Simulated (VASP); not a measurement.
# GaNi (Pm-3m) in VASP: further runs, part 2 of 2

VASP 6.6.1.

## Step 3: Electric field gradients, PBE

The input, INCAR:

```
SYSTEM = GaNi
PREC = Accurate
ENCUT = 520
EDIFF = 1E-8
ISMEAR = -1
SIGMA = 0.05
LREAL = .False.
LASPH = .True.
NELM = 100
ALGO = Normal
ISIF = 2
LWAVE = .False.
LCHARG = .False.
GGA = PE
LEFG = .True.
NBANDS = 18
```

The input, KPOINTS:

```
regular mesh
0
Gamma
  14 14 14
  0 0 0
```

The input, POSCAR:

```
GaNi
1.0
    2.8775810200      0.0000000000      0.0000000000
    0.0000000000      2.8775810200      0.0000000000
    0.0000000000      0.0000000000      2.8775810200
Ga Ni
1 1
Direct
    0.0000000000      0.0000000000      0.0000000000
    0.5000000000      0.5000000000      0.5000000000
```

Potentials or basis: VASP PAW PBE potentials, release 64 (Ga_d, Ni).

Launch:

```sh
> cat potpaw_PBE.64/Ga_d/POTCAR potpaw_PBE.64/Ni/POTCAR > POTCAR
> mpirun -np 1 vasp_std > vasp.out
```

OUTCAR:

```text
SYSTEM = GaNi
   PREC = Accurate
   ENCUT = 520
   EDIFF = 1E-8
   ISMEAR = -1
   LREAL = .False.
   LASPH = .True.
   NELM = 100
   ISIF = 2
   GGA = PE

 ion  position               nearest neighbor table
   1  0.000  0.000  0.000-   2 2.49   2 2.49   2 2.49   2 2.49   2 2.49   2 2.49   2 2.49   2 2.49

   2  0.500  0.500  0.500-   1 2.49   1 2.49   1 2.49   1 2.49   1 2.49   1 2.49   1 2.49   1 2.49

  LATTYP: Found a simple cubic cell.
 ALAT       =     2.8775810200

  Lattice vectors:

 A1 = (   2.8775810200,   0.0000000000,   0.0000000000)
 A2 = (   0.0000000000,   2.8775810200,   0.0000000000)
 A3 = (   0.0000000000,   0.0000000000,   2.8775810200)

Analysis of symmetry for initial positions (statically):
=====================================================================
 Subroutine PRICEL returns:
 Original cell was already a primitive cell.

 Routine SETGRP: Setting up the symmetry group for a
 simple cubic supercell.

 Subroutine GETGRP returns: Found 48 space group operations
 (whereof 48 operations were pure point group operations)
 out of a pool of 48 trial point group operations.

The static configuration has the point symmetry O_h .

Analysis of symmetry for dynamics (positions and initial velocities):
=====================================================================
 Subroutine PRICEL returns:
 Original cell was already a primitive cell.

 Routine SETGRP: Setting up the symmetry group for a
 simple cubic supercell.

 Subroutine GETGRP returns: Found 48 space group operations
 (whereof 48 operations were pure point group operations)
 out of a pool of 48 trial point group operations.

The dynamic configuration has the point symmetry O_h .

 Subroutine INISYM returns: Found 48 space group operations
 (whereof 48 operations are pure point group operations),
 and found     1 'primitive' translations

----------------------------------------------------------------------------------------

                                     Primitive cell

  volume of cell :      23.8277

  direct lattice vectors                    reciprocal lattice vectors
     2.877581020  0.000000000  0.000000000     0.347514108  0.000000000  0.000000000
     0.000000000  2.877581020  0.000000000     0.000000000  0.347514108  0.000000000
     0.000000000  0.000000000  2.877581020     0.000000000  0.000000000  0.347514108

  length of vectors
     2.877581020  2.877581020  2.877581020     0.347514108  0.347514108  0.347514108

  position of ions in fractional coordinates (direct lattice)
     0.000000000  0.000000000  0.000000000
     0.500000000  0.500000000  0.500000000

  ion indices of the primitive-cell ions
   primitive index   ion index
                 1           1
                 2           2

----------------------------------------------------------------------------------------

 KPOINTS: regular mesh

Automatic generation of k-mesh.
 Grid dimensions read from file:
 generate k-points for:   14   14   14
[... 71 lines left out ...]
   ISYM   =      2    0-nonsym 1-usesym 2-fastsym
   POTIM  = 0.5000    time-step for ionic-motion
   TEBEG  =    0.0;   TEEND  =   0.0 temperature during run
   PSTRESS=    0.0 pullay stress
   NELECT =      23.0000    total number of electrons
   NUPDOWN=      -1.0000    fix difference up-down
   EMIN   =  10.00;   EMAX   =-10.00  energy-range for DOS
   EFERMI =   0.00;   METHOD = LEGACY
   ISMEAR =    -1;   SIGMA  =   0.05  broadening in eV -4-tet -1-fermi 0-gaus
   EFERMI_NEDOS =   21; number of points for ismear=-14 and -15
   IALGO  =     38    algorithm
   IMIX   =      4    mixing-type and parameters
     AMIX     =   0.40;   BMIX     =  1.00
     AMIX_MAG =   1.60;   BMIX_MAG =  1.00
  volume/ion in A,a.u.               =      11.91        80.40
  Fermi-wavevector in a.u.,A,eV,Ry     =   1.617918  3.057422 35.615415  2.617659
  Thomas-Fermi vector in A             =   2.712265
   LORBIT       =      0    0 simple, 1 ext, 2 COOP (PROOUT), +10 PAW based schemes
   GGA     = PE    functional components
   LHFCALC =     F    Hartree Fock is set to
   AEXX    =    0.0000 exact exchange contribution
   IVDW    =     0    specifies the selected vdW correction
   LEPSILON=     F    determine dielectric tensor
   LRPA    =     F    only Hartree local field effects (RPA)
 non-spin polarized calculation
  energy-cutoff  :      520.00
  volume of cell :       23.83
 maximum number of plane-waves:       659
 NGX is ok and might be reduce to    24
   NGX = 11   NGY = 11   NGZ = 11

 number of electron      23.0000032 magnetization

 Free energy of the ion-electron system (eV)
  ---------------------------------------------------
  ext. energy  EPLUGINS =         0.00000000
  ---------------------------------------------------
  free energy    TOTEN  =        -9.08181595 eV

  energy without entropy =       -9.07462809  energy(sigma->0) =       -9.07822202

 E-fermi :   9.6294     XC(G=0): -13.1331

 val. band max:        9.5674029165   @ k =   0.4286   0.4286   0.2143
 cond. band min:       9.6421125798   @ k =   0.4286   0.4286   0.3571
 fundamental gap:      0.0747096633
 Fermi energy:         9.6293950445

 k-point     1 :       0.0000    0.0000    0.0000
  band No.  band energies     occupation
      1      -5.7145      2.00000
      2      -5.7145      2.00000
      3      -5.3698      2.00000
      4      -5.3698      2.00000
      5      -5.3698      2.00000
      6      -2.6716      2.00000
[... 481 lines left out ...]
      5      -5.4014      2.00000
      6       0.4901      2.00000
[... 10 lines left out ...]
     17      24.9995      0.00000
     18      26.0412      0.00000

 [... further k-points ...]

------------------------ aborting loop because EDIFF is reached ----------------------------------------

  FORCE on cell =-STRESS in cart. coord.  units (eV):
  Direction    XX          YY          ZZ          XY          YZ          ZX
  --------------------------------------------------------------------------------------
  -------------------------------------------------------------------------------------
  Total        1.1031522      1.1031522      1.1031522     -0.0000000      0.0000000     -0.0000000
  in kB       74.1759865     74.1759865     74.1759865     -0.0000000      0.0000000     -0.0000000
  external PRESSURE =      74.1759865 kB  Pullay stress =       0.0000000 kB

 VOLUME and BASIS-vectors are now :
 -----------------------------------------------------------------------------
  energy-cutoff  :      520.00
  volume of cell :       23.83
      direct lattice vectors                 reciprocal lattice vectors
     2.877581020  0.000000000  0.000000000     0.347514108  0.000000000  0.000000000
     0.000000000  2.877581020  0.000000000     0.000000000  0.347514108  0.000000000
     0.000000000  0.000000000  2.877581020     0.000000000  0.000000000  0.347514108

 POSITION                                       TOTAL-FORCE (eV/Angst)
 -----------------------------------------------------------------------------------
      0.00000      0.00000      0.00000         0.000000      0.000000      0.000000
      1.43879      1.43879      1.43879         0.000000      0.000000      0.000000
 -----------------------------------------------------------------------------------
    total drift:                                0.000000      0.000000     -0.000000

  FREE ENERGIE OF THE ION-ELECTRON SYSTEM (eV)
  ---------------------------------------------------
  free  energy   TOTEN  =        -9.0818159471 eV

  energy  without entropy=       -9.0746280931  energy(sigma->0) =       -9.07822202

 Electric field gradients (V/A^2)
---------------------------------------------------------------------
 ion       V_xx      V_yy      V_zz      V_xy      V_xz      V_yz
---------------------------------------------------------------------
   1       0.000    -0.000    -0.000     0.000     0.000    -0.000
   2       0.000     0.000     0.000    -0.000    -0.000    -0.000
---------------------------------------------------------------------

 Electric field gradients after diagonalization (V/A^2)
 (convention: |V_zz| > |V_xx| > |V_yy|)
----------------------------------------------------------------------
 ion       V_xx      V_yy      V_zz     asymmetry (V_yy - V_xx)/ V_zz
----------------------------------------------------------------------
   1      -0.000     0.000    -0.000      -0.886
   2       0.000     0.000     0.000      -0.792
----------------------------------------------------------------------

           NMR quadrupolar parameters

 Cq : quadrupolar parameter    Cq=e*Q*V_zz/h
 eta: asymmetry parameters     (V_yy - V_xx)/ V_zz
 Q  : nuclear electric quadrupole moment in mb (millibarn)
----------------------------------------------------------------------
 ion       Cq(MHz)       eta       Q (mb)
----------------------------------------------------------------------
   1      -0.000      -0.886       1.000
   2       0.000      -0.792       1.000
----------------------------------------------------------------------
```

stdout:

```text
POSCAR found type information on POSCAR GaNi
 POSCAR found :  2 types and       2 ions
 scaLAPACK will be used
 LDA part: xc-table for (Slater+PW92), standard interpolation
 POSCAR, INCAR and KPOINTS ok, starting setup
 FFT: planning ... GRIDC
 FFT: planning ... GRID_SOFT
 FFT: planning ... GRID
 WAVECAR not read
 entering main loop
ion   1

ion   2
```

It took 30 s on 1 thread of Intel Xeon Platinum 8488C (Sapphire Rapids), shared host; peak memory 0.18 GiB.

What came out:

| Item | Value |
| --- | --- |
| Free energy | -9.0818 eV |
| Pressure | 7.4 GPa |
| Band gap on the k mesh | none (metal or under the smearing width) |

Levels at points of the mesh, in eV from the Fermi level:
```csv
k point,band 9,band 10,band 11,band 12,band 13,band 14,band 15,band 16
"(0.00, 0.00, 0.00)",-1.44,-1.44,-1.44,4.96,4.96,4.96,10.61,10.61
"(0.50, 0.00, 0.00)",-2.29,-2.29,-1.44,-0.65,10.28,10.28,11.61,12.18
"(0.50, 0.50, 0.00)",-2.90,-1.85,-1.85,-0.98,1.48,2.35,11.50,14.99
"(0.50, 0.50, 0.50)",-0.95,-0.95,0.58,3.48,3.48,3.48,4.10,4.10
```

Electric field gradients, principal values (V/Å²):
| atom | Vxx | Vyy | Vzz |
| --- | --- | --- | --- |
| 1 Ga | 0.000 | 0.000 | 0.000 |
| 2 Ni | 0.000 | 0.000 | 0.000 |

## Step 4: Electric field gradients, PBEsol (functional pbesol, volume scaled by 1.04, PAW files)

The input, INCAR:

```
  PREC = Accurate
  ENCUT = 520
  EDIFF = 1E-8
  ISMEAR = -1
  SIGMA = 0.05
  LREAL = False
  LASPH = True
  NELM = 100
  ALGO = Fast
  ISIF = 2
  LWAVE = False
  LCHARG = False
  GGA = PS
  LEFG = True
  NBANDS = 18
```

The input, KPOINTS:

```
regular mesh
0
Gamma
  14 14 14
```

The input, POSCAR:

```
GaNi
1.0
    2.9154482707      0.0000000000      0.0000000000
    0.0000000000      2.9154482707      0.0000000000
    0.0000000000      0.0000000000      2.9154482707
Ga Ni
1 1
Direct
    0.0000000000      0.0000000000      0.0000000000
    0.5000000000      0.5000000000      0.5000000000
```

Potentials or basis: VASP PAW PBE potentials, release 64 (Ga_d, Ni).

Launch:

```sh
> cat potpaw_PBE.64/Ga_d/POTCAR potpaw_PBE.64/Ni/POTCAR > POTCAR
> mpirun -np 1 vasp_std > vasp.out
```

OUTCAR:

```text
PREC = Accurate
   ENCUT = 520
   EDIFF = 1E-8
   ISMEAR = -1
   LREAL = False
   LASPH = True
   NELM = 100
   ISIF = 2
   GGA = PS

 ion  position               nearest neighbor table
   1  0.000  0.000  0.000-   2 2.52   2 2.52   2 2.52   2 2.52   2 2.52   2 2.52   2 2.52   2 2.52

   2  0.500  0.500  0.500-   1 2.52   1 2.52   1 2.52   1 2.52   1 2.52   1 2.52   1 2.52   1 2.52

  LATTYP: Found a simple cubic cell.
 ALAT       =     2.9154482707

  Lattice vectors:

[... 720 lines left out ...]
  ---------------------------------------------------
  free  energy   TOTEN  =       -10.3101136510 eV

  energy  without entropy=      -10.3024211426  energy(sigma->0) =      -10.30626740

 Electric field gradients (V/A^2)
---------------------------------------------------------------------
 ion       V_xx      V_yy      V_zz      V_xy      V_xz      V_yz
---------------------------------------------------------------------
   1       0.000     0.000     0.000     0.000     0.000    -0.000
   2      -0.000    -0.000     0.000     0.000     0.000     0.000
---------------------------------------------------------------------

 Electric field gradients after diagonalization (V/A^2)
 (convention: |V_zz| > |V_xx| > |V_yy|)
----------------------------------------------------------------------
 ion       V_xx      V_yy      V_zz     asymmetry (V_yy - V_xx)/ V_zz
----------------------------------------------------------------------
   1       0.000     0.000     0.000      -0.501
   2      -0.000    -0.000     0.000       0.318
----------------------------------------------------------------------

           NMR quadrupolar parameters

 Cq : quadrupolar parameter    Cq=e*Q*V_zz/h
 eta: asymmetry parameters     (V_yy - V_xx)/ V_zz
 Q  : nuclear electric quadrupole moment in mb (millibarn)
----------------------------------------------------------------------
 ion       Cq(MHz)       eta       Q (mb)
----------------------------------------------------------------------
   1       0.000      -0.501       1.000
   2       0.000       0.318       1.000
----------------------------------------------------------------------
```

OSZICAR:

```text
N       E                     dE             d eps       ncg     rms          rms(c)
DAV:   1     0.969177991471E+02    0.96918E+02   -0.11424E+04  4856   0.229E+03
DAV:   2    -0.581375477427E+01   -0.10273E+03   -0.99125E+02  4372   0.315E+02
[... 12 lines left out ...]
RMM:  15    -0.103101132784E+02   -0.27367E-06   -0.45303E-06  7192   0.145E-02    0.641E-03
RMM:  16    -0.103101135751E+02   -0.29668E-06   -0.14867E-06  6799   0.956E-03    0.310E-03
RMM:  17    -0.103101137384E+02   -0.16334E-06   -0.64231E-07  6346   0.618E-03    0.212E-03
RMM:  18    -0.103101136863E+02    0.52079E-07   -0.26007E-07  5946   0.387E-03    0.808E-04
RMM:  19    -0.103101136624E+02    0.23945E-07   -0.11890E-07  5267   0.208E-03    0.354E-04
RMM:  20    -0.103101136486E+02    0.13824E-07   -0.19295E-08  3983   0.140E-03    0.890E-05
RMM:  21    -0.103101136510E+02   -0.24311E-08   -0.86777E-09  3449   0.902E-04
   1 F= -.10310114E+02 E0= -.10306267E+02  d E =-.769251E-02
```

stdout:

```text
POSCAR found type information on POSCAR GaNi
 POSCAR found :  2 types and       2 ions
 scaLAPACK will be used
 -----------------------------------------------------------------------------
|                                                                             |
|                                                                             |
|     You enforced a specific xc type in the INCAR file but a different       |
|     I HOPE YOU KNOW WHAT YOU ARE DOING!                                     |
|                                                                             |
 -----------------------------------------------------------------------------

 LDA part: xc-table for (Slater+PW92), standard interpolation
 POSCAR, INCAR and KPOINTS ok, starting setup
 FFT: planning ... GRIDC
 FFT: planning ... GRID_SOFT
 FFT: planning ... GRID
 WAVECAR not read
 entering main loop
 num prob RMM:  17    -0.103101137384E+02   -0.16334E-06   -0.64231E-07  6346   0.618E-03    0.212E-03
 num prob  num prob  num prob RMM:  18    -0.103101136863E+02    0.52079E-07   -0.26007E-07  5946   0.387E-03    0.808E-04
 num prob  num prob  num prob  num prob  num prob  num prob  num prob RMM:  19    -0.103101136624E+02    0.23945E-07   -0.11890E-07  5267   0.208E-03    0.354E-04
 num prob  num prob  num prob  num prob  num prob  num prob WARNING in EDDRMM: call to ZHEGV failed, returncode =   6  3     15
 num prob  num prob  num prob  num prob RMM:  20    -0.103101136486E+02    0.13824E-07   -0.19295E-08  3983   0.140E-03    0.890E-05
 num prob  num prob  num prob  num prob  num prob  num prob  num prob  num prob  num prob  num prob RMM:  21    -0.103101136510E+02   -0.24311E-08   -0.86777E-09  3449   0.902E-04
ion   1

ion   2
```

Run time: 40 s. Hardware: 1 thread of Intel Xeon Platinum 8488C (Sapphire Rapids), shared host; peak memory 0.17 GiB.

What came out:

- Free energy: -10.3101 eV
- Pressure: -6.7 GPa
- Band gap on the k mesh: none (metal or under the smearing width)

Electric field gradients, principal values (V/Å²):
```csv
atom,Vxx,Vyy,Vzz
1 Ga,0.000,0.000,0.000
2 Ni,0.000,0.000,0.000
```

Caveat: the PAW data sets were made with another functional, which shifts forces and pressure a little. Spin polarisation is off, so any magnetic state and its effect on volume and gap are missing.

## Step 5: The runs side by side

| level | cell | gap on the mesh (eV) | pressure (GPa) |
| --- | --- | --- | --- |
| PBE | volume scaled by 1.02, PAW files | none | 3.9 |
| PBE | as given | none | 7.4 |
| PBEsol | functional pbesol, volume scaled by 1.04, PAW files | none | -6.7 |

Alike in all rows: task electric field gradients; potentials or basis VASP PAW PBE potentials, release 64 (Ga_d, Ni); no spin polarisation; k mesh 14 × 14 × 14; cutoff (eV) 520; smearing fermi-dirac 0.05 eV.

Caveats: the PAW data sets were made with another functional, which shifts forces and pressure a little (some runs).

Absolute energies hang on the potentials; compare differences alone.
